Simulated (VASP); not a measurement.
Crystal: TiPd.

```xyz
2
Lattice="2.8147 0.0000 0.0000 0.0000 2.8147 0.0000 0.0000 0.0000 3.8658" Properties=species:S:1:pos:R:3 pbc="T T T"
Pd    1.4074    1.4074    1.9329
Ti    0.0000    0.0000    0.0000
```

The cell comes from a database or a generator and needn't be the stable form of this composition.

- Program: VASP 6.6.1
- Task: relaxation of cell and atoms
- Functional: vdW-DF-cx
- Potentials or basis: VASP PAW PBE potentials, release 64 (Pd, Ti_sv)
- Cutoff: 600 eV
- k mesh: 9 × 9 × 7
- Occupations: fermi-dirac, width 0.05 eV
- Spin: no spin polarisation

At the start: pressure -3.3 GPa; volume 15.31 Å³/atom.

**Question.** Where does the relaxation end?

**Answer.** Over 6 steps the energy falls by 3.3 meV/atom and the volume is 15.01 Å³/atom (-2.0 %); space group P4/mmm (No. 123, to 0.05 Å).

Step by step:
| step | energy change (eV) | largest force (eV/Å) | pressure (GPa) | volume (Å³) |
| --- | --- | --- | --- | --- |
| 1 | 0.0000 | 0.0000 | -3.31 | 30.63 |
| 2 | 0.0050 | 0.0000 | 4.88 | 29.25 |
| 3 | -0.0066 | 0.0000 | 0.02 | 30.02 |
| 4 | -0.0066 | 0.0000 | 0.09 | 30.01 |
| 5 | -0.0066 | 0.0000 | 0.08 | 30.02 |
| 6 | -0.0066 | 0.0000 | 0.07 | 30.02 |

Final structure:
```
Pd Ti
1.0
     2.80087    0.00000    0.00000
     0.00000    2.80087    0.00000
     0.00000    0.00000    3.82675
Pd Ti
1 1
Direct
  0.50000 0.50000 0.50000
  0.00000 0.00000 0.00000
```

Caveat: the PAW data sets were made with another functional, which shifts forces and pressure a little.

Cost: the vdW-DF-cx cell relaxation behind this (2 atoms in its input) took 1.9 min of wall time on one MPI rank of Intel Xeon 6975P-C (Granite Rapids). Command: `mpirun -np 1 vasp_std > vasp.out`. The host was shared, so the time is rough.
